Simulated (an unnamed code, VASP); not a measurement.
**BaS in two plane-wave programs**

Aim: how closely do two programs agree when they are given the same cell, functional and k mesh? The cell is taken from a series of VASP runs on this material, whose earlier steps may have relaxed, scaled or displaced it; both programs get it as it stands.

Main program and level: unnamed code; plane waves, with VASP 6.6.1 beside it; relaxation of cell and atoms at r2SCAN.

### 1. Set-up

Symmetry: Fm-3m, No. 225, cubic system. The conventional cell has a = 6.451 Å, b = 6.451 Å, c = 6.451 Å, α = 90.00°, β = 90.00°, γ = 90.00°. Nearest to Ba lie 6 S at 3.23 Å. Nearest to S lie 6 Ba at 3.23 Å. Farther neighbours and most contacts between anions are not listed.

### 2. The unnamed code: relaxation of cell and atoms, r2SCAN

The unnamed code runs on its default PAW (the set named soft_2) files.

The relaxed volume is the usual yardstick between codes: its relative difference is about their pressure difference at one cell divided by the bulk modulus.

The input, input.yaml:

```yaml
crystal:
  lattice:
    - [0.0, 3.2254112841, 3.2254112841]
    - [3.2254112841, 0.0, 3.2254112841]
    - [3.2254112841, 3.2254112841, 0.0]
  atoms:
    - { symbol: Ba, position: [0.0, 0.0, 0.0] }
    - { symbol: S, position: [0.5, 0.5, 0.5] }
hamiltonian:
  xc: r2scan
  pseudopotentials: { kind: paw }
kpoints:
  mp_grid: { grid: [6, 6, 6] }
scf:
  occupations: { method: gaussian, width: 0.03 }
relax:
  f_tol: 0.01
  max_steps: 60
  cell: { stress_tol: 0.05 }
output:
  forces: true
  stress: true
```

Command:

```sh
$ dft run input.yaml --threads 4 --pin off --max-ram 9216MiB --backend cpu --events-out ev --progress --plain --runs-dir out
```

Numbers of over 12 decimals in the logs are rounded to 6 here.

Output:

```text
Engine: dft, aarch64-unknown-linux-gnu
Pseudopotentials: kind: paw
Pseudopotential: Ba, paw, valence charge 10, recommended cutoff 500 eV (meta_gga), Ba.paw
Pseudopotential: S, paw, valence charge 6, recommended cutoff 500 eV (meta_gga), S.paw
Functional definition: r2SCAN
  parameter k0 = 0.174
  parameter k1 = 0.065
  parameter a1 = 4.9479
  exchange = r2scan_x(k0 = k0, k1 = k1, a1 = a1)
  correlation = r2scan_c
Crystal: 2 atoms, lattice volume = 67.110 Å³
Basis set: ecut = 500 eV, 1687 PW (Γ), exchange–correlation on 144×144×144 points (64 copies of the dense FFT grid, shifted against one another)
Bands: 12, of which v1, the nominal top of the filled ones, is band 8 counted from 1 (7 counted from 0)
Symmetry: 48 space group operations
Space group: Fm-3m (ITA 225), of the structure as read, at distance tolerance 4.1e-5 Å
k-points: 16 of 216
Non-local potential: Ba, projectors of the file, l = 0: 3, l = 1: 2, l = 2: 2, l = 3: 2
Non-local potential: S, projectors of the file, l = 0: 2, l = 1: 2, l = 2: 2
PAW form: soft (Blöchl's): semilocal exchange-correlation on the pseudo side does not see the compensation charge
PAW frozen core: Ba, regenerated for the run's functional (the file was generated under x = pbe(κ = 0.804, μ = 0.219515), c = pbe(β = 0.066725))
PAW frozen core: S, regenerated for the run's functional (the file was generated under x = pbe(κ = 0.804, μ = 0.219515), c = pbe(β = 0.066725))
PAW one-centre angular grid: Ba, 302 points (default); XC on 160 Gauss nodes
PAW one-centre angular grid: S, 302 points (default); XC on 160 Gauss nodes
Initial density: superposition of atomic densities (neutral atoms: chi_scale 0, normalization atom), corrected by the library's trained network
Initial wavefunctions: pseudopotential atomic-orbital guess
Functional: x = r2scan, c = r2scan; τ floored in thin density (d = 2e-4 eV/Å³)
SCF iter   1: F=—  HF=-6875.080468 eV  |F-HF|=—  |Δ(HF+E_count)|=         —  Δρ=3.89e-3  dr2=1.05e-2  dr2_τ=5.14e-3  ethr=1.77e-3  ⟨swp⟩=9.0  Hψ=1567  notcnv=0
preconditioner: auto → none  [insulator: Δε(μ)=2.641 eV  Ē_g=12.622 eV  σ=0.030 eV  W_gap=1.00  n_scr=14 (ndim 8)  ℏωp=17.0 eV  f_vac=0.000  D(μ)=0.00/eV (n_scr^D=0)  ε∞_Penn≈2.8]
SCF iter   2: F=—  HF=-6875.129992 eV  |F-HF|=—  |Δ(HF+E_count)|=   4.95e-2  Δρ=1.82e-3  dr2=1.34e-3  dr2_τ=1.77e-4  ethr=6.58e-5  ⟨swp⟩=3.0  Hψ=569  notcnv=0
SCF iter   3: F=—  HF=-6875.130155 eV  |F-HF|=—  |Δ(HF+E_count)|=   1.63e-4  Δρ=6.52e-4  dr2=3.07e-4  dr2_τ=3.53e-5  ethr=8.37e-6  ⟨swp⟩=2.5  Hψ=359  notcnv=0
SCF iter   4: F=—  HF=-6875.130156 eV  |F-HF|=—  |Δ(HF+E_count)|=   5.61e-7  Δρ=2.25e-4  dr2=1.86e-5  dr2_τ=1.84e-6  ethr=1.92e-6  ⟨swp⟩=2.2  Hψ=256  notcnv=0
SCF iter   5: F=—  HF=-6875.130168 eV  |F-HF|=—  |Δ(HF+E_count)|=   1.18e-5  Δρ=3.61e-5  dr2=6.96e-7  dr2_τ=4.05e-8  ethr=1.16e-7  ⟨swp⟩=2.5  Hψ=318  notcnv=0
SCF iter   6: F=-6875.130168 eV  HF=-6875.130168 eV  |F-HF|=1.75e-9  |Δ(HF+E_count)|=   6.35e-7  Δρ=3.14e-6  dr2=9.73e-9  dr2_τ=3.14e-10  ethr=6.25e-10  ⟨swp⟩=5.0  Hψ=686  notcnv=0
SCF 1 converged in 6 iterations: F = -6875.130168 eV  dr2 = 9.73e-9
  greatest PAW one-centre occupation: 0.949 electrons in one spin orbital (limit 2), on the Ba atom at site 0 (counted from 0), in its partial waves of l = 0
relax step   1: F+E_penalty+E_count = -6875.13016815 eV  Δ(F+E_penalty+E_count) = +0.000e0 eV  max|allowed force component| = 2.662e-30 eV/Å  Δτ_max = 0.0000 Å  P = -0.521 GPa  Ω = 67.110 Å³  (6 SCF iters, dr2 threshold 1.00e-7 eV, accepted)
[...]
relax step   2: F+E_penalty+E_count = -6875.13142190 eV  Δ(F+E_penalty+E_count) = -1.254e-3 eV  max|allowed force component| = 2.252e-30 eV/Å  Δτ_max = 0.0000 Å  P = +0.160 GPa  Ω = 66.072 Å³  energy of the carried Pulay correction = +5.465e-5 eV  (5 SCF iters, dr2 threshold 2.00e-7 eV, accepted)
[...]
relax step   3: F+E_penalty+E_count = -6875.13152692 eV  Δ(F+E_penalty+E_count) = -1.050e-4 eV  max|allowed force component| = 1.545e-30 eV/Å  Δτ_max = 0.0000 Å  P = -0.003 GPa  Ω = 66.313 Å³  energy of the carried Pulay correction = +4.186e-5 eV  (4 SCF iters, dr2 threshold 6.43e-8 eV, accepted)
[...]
relax step   4: F+E_penalty+E_count = -6875.13148817 eV  Δ(F+E_penalty+E_count) = +3.875e-5 eV  max|allowed force component| = 1.693e-30 eV/Å  Δτ_max = 0.0000 Å  P = -0.004 GPa  Ω = 66.313 Å³  stress off target by 3.52e-3 GPa  SCF on the basis re-selected at this cell (its energy is not comparable with the rows above)  (7 SCF iters)
basis re-selected at this cell: Δ(F+E_penalty+E_count) = +3.875e-5 eV, ΔP = -0.000 GPa vs the last step (what re-selecting the basis moved, of the pressure what is left beyond the Pulay correction that the steps carried, after the strain that the cell walked since its last selection, with what the two solves' SCF thresholds leave and, on support functions, any second-order correction that the steps lacked; it is no m [...]
SCF converged after 7 iterations
Free energy (F): -6875.131488 eV
Harris-Foulkes:  -6875.131488 eV  (|F-HF|=4.55e-12)
Internal energy: -6875.131488 eV  (E = F + TS)
E sigma→0 (E₀):  -6875.131488 eV
Fermi energy:    6.680114 eV
--- Per-component energies (eV) ---
  E_band       = -61.960068
  E_kinetic    = 275.973599
  E_local      = -407.352163  (includes V_loc(G=0)·N_el)
  E_nonlocal   = 83.693423
  E_hartree    = 129.053923
  E_xc         = -250.178698
  E_vxc        = -243.755305  (∫ρ·V_xc dr)
  E_paw        = -5861.034141  (= ΣΔE_a)
  E_vpaw       = -40.315558  (= ΣTr[D̂ρ^β])
  E_aug_tail   = 0.000000  (compensation charges beyond the density's cutoff)
  E_vtau       = 11.688079  (kinetic-family band-sum trace: ∫τ·v_τ [+ j·A + Jᵃ·Aᵃ] dr)
  E_ewald      = -845.248080
  E_core_change = -0.039351  (= ΣΔE_core)
  E_smearing   = -0.000000  (= −TS)
  E_closure    = -0.000000  (closes the sum)
  Σ components = -6875.131488   (vs F -6875.131488, Δ=0.00e0)
--- Forces (eV/Å), atoms counted from 1 ---
  atom   1  Ba    -0.00000000     0.00000000     0.00000000
  atom   2  S      0.00000000     0.00000000    -0.00000000
  max |Σ_I F_I| component: 2.40e-30 eV/Å
--- Stress (GPa, compression-positive) ---
       -0.003524      -0.000000       0.000000
       -0.000000      -0.003524      -0.000000
       -0.000000      -0.000000      -0.003524
  P = ⅓ Tr σ = -0.0035 GPa (-0.035 kbar)
--- Relaxed structure (3 steps of the walk, 3 accepted, 1 SCFs on fresh bases) ---
  F+E_penalty+E_count = -6875.13148817 eV   max|allowed force component| = 1.693e-30 eV/Å   (the final SCF, on the basis selected at the relaxed cell)
  cell:  # Å, volume = 66.3134 Å³
    - [0, 3.212603, 3.212603]
    - [3.212603, 0, 3.212603]
    - [3.212603, 3.212603, 0]
  atoms:
    - { symbol: Ba, position: [0, 0, 0] }
    - { symbol: S, position: [0.5, 0.5, 0.5] }
```

It took 3.5 s on 4 threads of Arm Neoverse V1, shared host; peak memory 0.53 GiB.

### 3. VASP: relaxation of cell and atoms, r2SCAN

The same cell, functional, mesh and smearing now go to VASP, with its own data sets and cutoff.

Lines of VASP's logs that name or quote its potential files are left out.

The input, INCAR:

```
SYSTEM = BaS
PREC = Accurate
ENCUT = 450
EDIFF = 1E-06
NELM = 100
ISMEAR = 0
SIGMA = 0.03
LREAL = .FALSE.
ALGO = Normal
METAGGA = R2SCAN
LASPH = .TRUE.
NBANDS = 14
LORBIT = 11
LWAVE = .FALSE.
LCHARG = .FALSE.
KPAR = 2
IBRION = 2
NSW = 50
ISIF = 3
EDIFFG = -0.01
```

The input, POSCAR:

```
BaS
1.0
    0.0000000000      3.2254112841      3.2254112841
    3.2254112841      0.0000000000      3.2254112841
    3.2254112841      3.2254112841      0.0000000000
Ba S
1 1
Direct
    0.0000000000      0.0000000000      0.0000000000
    0.5000000000      0.5000000000      0.5000000000
```

The input, KPOINTS:

```
Automatic mesh
0
Gamma
6 6 6
0 0 0
```

Potentials, in the order of the species: Ba_sv and S (PBE family, release 64).

Command:

```sh
$ mpirun -np 2 vasp_std
```

Output:

```text
[banner, memory and clock lines left out]
running    2 mpi-ranks, on    1 nodes
 distrk:  each k-point on    1 cores,    2 groups
 distr:  one band on    1 cores,    1 groups

 POSCAR found type information on POSCAR BaS
 POSCAR found :  2 types and       2 ions
|                                                                             |
|               ----> ADVICE to this user running VASP <----                  |
|                                                                             |
|     You enforced a specific xc type in the INCAR file but a different       |
|     [... a line on the potential file left out ...]
|     I HOPE YOU KNOW WHAT YOU ARE DOING!                                     |
|                                                                             |

 LDA part: xc-table for (None), standard interpolation
 POSCAR, INCAR and KPOINTS ok, starting setup
 FFT: planning ... GRIDC
 FFT: planning ... GRID_SOFT
 FFT: planning ... GRID
 WAVECAR not read
 entering main loop
       N       E                     dE             d eps       ncg     rms          rms(c)
DAV:   1     0.488691679756E+02    0.48869E+02   -0.63930E+03   448   0.901E+02
DAV:   2    -0.385502649844E+02   -0.87419E+02   -0.78951E+02   632   0.174E+02
DAV:   3    -0.433154110998E+02   -0.47651E+01   -0.47260E+01   600   0.435E+01
DAV:   4    -0.434060267919E+02   -0.90616E-01   -0.90584E-01   608   0.638E+00
DAV:   5    -0.434080939974E+02   -0.20672E-02   -0.20671E-02   616   0.788E-01    0.484E+00
DAV:   6    -0.391957724084E+02    0.42123E+01   -0.15867E+00   592   0.861E+00    0.365E+00
DAV:   7    -0.391953764016E+02    0.39601E-03   -0.43814E-01   574   0.413E+00    0.239E+00
DAV:   8    -0.392037313346E+02   -0.83549E-02   -0.49550E-02   478   0.151E+00    0.114E+00
DAV:   9    -0.392064327992E+02   -0.27015E-02   -0.99668E-03   484   0.932E-01    0.468E-01
DAV:  10    -0.392064177761E+02    0.15023E-04   -0.71331E-04   618   0.165E-01    0.132E-01
DAV:  11    -0.392066910446E+02   -0.27327E-03   -0.21498E-04   484   0.147E-01    0.245E-02
DAV:  12    -0.392066644663E+02    0.26578E-04   -0.79618E-05   532   0.623E-02    0.131E-02
DAV:  13    -0.392066642103E+02    0.25601E-06   -0.73319E-06   520   0.182E-02
   1 F= -.39206664E+02 E0= -.39206664E+02  d E =-.392067E+02
 curvature:   0.00 expect dE= 0.000E+00 dE for cont linesearch  0.000E+00
 trial: gam= 0.00000 g(F)=  0.916E-66 g(S)=  0.496E-09 ort = 0.000E+00 (trialstep = 0.100E+01)
 search vector abs. value=  0.596E-09
 reached required accuracy - stopping structural energy minimisation
```

Parts of OUTCAR (step 3):

```text
ion  position               nearest neighbor table
   1  0.000  0.000  0.000-   2 3.23   2 3.23   2 3.23   2 3.23   2 3.23   2 3.23
   2  0.500  0.500  0.500-   1 3.23   1 3.23   1 3.23   1 3.23   1 3.23   1 3.23

  LATTYP: Found a face centered cubic cell.
 ALAT       =     6.4508225682

 Subroutine GETGRP returns: Found 48 space group operations
 (whereof 48 operations were pure point group operations)

The static configuration has the point symmetry O_h .

 Found     16 irreducible k-points:

   k-points           NKPTS =     16   k-points in BZ     NKDIM =     16   number of bands    NBANDS=     14

   dimension x,y,z NGX =    32 NGY =   32 NGZ =   32
   dimension x,y,z NGXF=    64 NGYF=   64 NGZF=   64

   ENCUT  =  450.0 eV  33.07 Ry    5.75 a.u.   7.89  7.89  7.89*2*pi/ulx,y,z

   NELECT =      16.0000    total number of electrons

 k-points in reciprocal lattice and weights: Automatic mesh
   0.00000000  0.00000000  0.00000000       0.005
   0.16666667  0.00000000  0.00000000       0.037
   0.33333333  0.00000000  0.00000000       0.037
   0.50000000  0.00000000  0.00000000       0.019
   0.16666667  0.16666667  0.00000000       0.028
   0.33333333  0.16666667  0.00000000       0.111
   0.50000000  0.16666667  0.00000000       0.111
  -0.33333333  0.16666667  0.00000000       0.111
  -0.16666667  0.16666667  0.00000000       0.056
[...]
-0.33333333  0.33333333  0.16666667       0.111
  -0.33333333  0.50000000  0.16666667       0.056

 average (electrostatic) potential at core
       1 -42.1536       2 -90.7483

 E-fermi :   1.2627

 k-point     1 :       0.0000    0.0000    0.0000
  band No.  band energies     occupation
    ...
      4     -10.4768      2.00000
      5      -9.6836      2.00000
      6       1.0686      2.00000
      7       1.0686      2.00000
      8       1.0686      2.00000
      9       5.1369      0.00000
     10       5.3696      0.00000
     11       5.3696      0.00000
     12       5.3696      0.00000
     13       6.3779      0.00000
    ...

 k-point     2 :       0.1667    0.0000    0.0000
  band No.  band energies     occupation
    ...
      4     -10.4851      2.00000
      5      -9.2280      2.00000
      6       0.4612      2.00000
      7       0.7520      2.00000
      8       0.7520      2.00000
      9       5.4003      0.00000
     10       5.7785      0.00000
     11       5.7785      0.00000
     12       6.0707      0.00000
     13       7.1346      0.00000
    ...

 k-point     3 :       0.3333    0.0000    0.0000
  band No.  band energies     occupation
    ...
      4     -10.5014      2.00000
      5      -8.6913      2.00000
      6      -0.4227      2.00000
      7       0.2511      2.00000
      8       0.2511      2.00000
      9       5.9276      0.00000
     10       6.8667      0.00000
     11       6.8667      0.00000
     12       7.4879      0.00000
     13       8.8698      0.00000
    ...

  Total        0.0000828      0.0000828      0.0000828      0.0000000      0.0000000      0.0000000
  in kB        0.0019771      0.0019771      0.0019771      0.0000000      0.0000000      0.0000000
  external PRESSURE =       0.0019771 kB  Pullay stress =       0.0000000 kB

  energy-cutoff  :      450.00
  volume of cell :       67.11
      direct lattice vectors                 reciprocal lattice vectors
     0.000000000  3.225411284  3.225411284    -0.155018990  0.155018990  0.155018990
     3.225411284  0.000000000  3.225411284     0.155018990 -0.155018990  0.155018990
     3.225411284  3.225411284  0.000000000     0.155018990  0.155018990 -0.155018990

 POSITION                                       TOTAL-FORCE (eV/Angst)
 -----------------------------------------------------------------------------------
      0.00000      0.00000      0.00000         0.000000      0.000000      0.000000
      3.22541      3.22541      3.22541         0.000000     -0.000000      0.000000
 -----------------------------------------------------------------------------------
    total drift:                                0.000000     -0.000000     -0.000000

  FREE ENERGIE OF THE ION-ELECTRON SYSTEM (eV)
  ---------------------------------------------------
  free  energy   TOTEN  =       -39.2066642103 eV

  energy  without entropy=      -39.2066642103  energy(sigma->0) =      -39.20666421

 reached required accuracy - stopping structural energy minimisation

 total charge
# of ion       s       p       d       tot
------------------------------------------
    1        2.018   5.633   0.241   7.893
    2        1.308   2.450   0.000   3.758
--------------------------------------------------
tot          3.326   8.083   0.241  11.651

[... 3 further parts left out ...]
```

CONTCAR:

```
BaS
   1.00000000000000
     0.0000000000000000    3.2254112841000002    3.2254112841000002
     3.2254112841000002    0.0000000000000000    3.2254112841000002
     3.2254112841000002    3.2254112841000002    0.0000000000000000
  Ba              S
     1     1
Direct
     0.0000000000000000    0.0000000000000000    0.0000000000000000
     0.5000000000000000    0.5000000000000000    0.5000000000000000
```

The gap is read on the k-mesh alone, so it is an upper bound where the band edges lie off the mesh. Harder data sets than Ba_sv exist (the GW ones), and pressures, volumes and forces can shift noticeably with them. The PAW data sets were made with PBE, which is usual practice but a small mismatch for other functionals. The run keeps the 48 symmetry operations of its start, so it cannot find a distortion of lower symmetry.

### 4. Differences

Known differences besides the potentials themselves: VASP keeps PBE cores, the unnamed code makes them for the functional; both relaxations stop at a tolerance, which leaves soft axes loose, and VASP keeps its plane-wave basis; the cutoff is 500 eV in the unnamed code and 450 eV in VASP; the unnamed code adds a Pulay correction to the stress that steers its cell, VASP none. Total energies have different zeros and are not compared.

The two programs side by side:

| quantity | unnamed code | VASP | difference |
| --- | --- | --- | --- |
| volume (Å³) | 66.31 | 67.11 | -1.19 % |
| edge a after relaxation, in the typed setting (Å) | 4.543 | 4.561 | -0.40 % |

The walks stopped with 0.00 GPa left in the unnamed code and 0.00 GPa in VASP; each walk ends within a tolerance, so the volume difference is uncertain by about these residues over the bulk modulus, most in soft cells.

### 5. Outcome

| Property | Result |
| --- | --- |
| difference in volume (relaxation of cell and atoms, r2SCAN) | -1.2 % |

**Reading.** The difference in volume is -1.2 % (relaxation of cell and atoms, r2SCAN), at about the 1.2 % picked in this series as the mark of a large difference, as far as the stopping tolerances let one tell. Such differences can come from data sets, numerical settings and the points named under the comparisons, not from the functional's error against experiment.

[Lines on the potential files, build, host, timing and source positions are cut from VASP's logs without a mark.]

[Logs are printed without paths, hosts, clocks, repeated set-up lines and the standing remarks that a program may print on its own settings, such as how far it seeks lower states.]

[Hosts, paths, dates, database ids (printed as entryN), source tags and the programs' standing remarks are cut or masked in the printed files.]
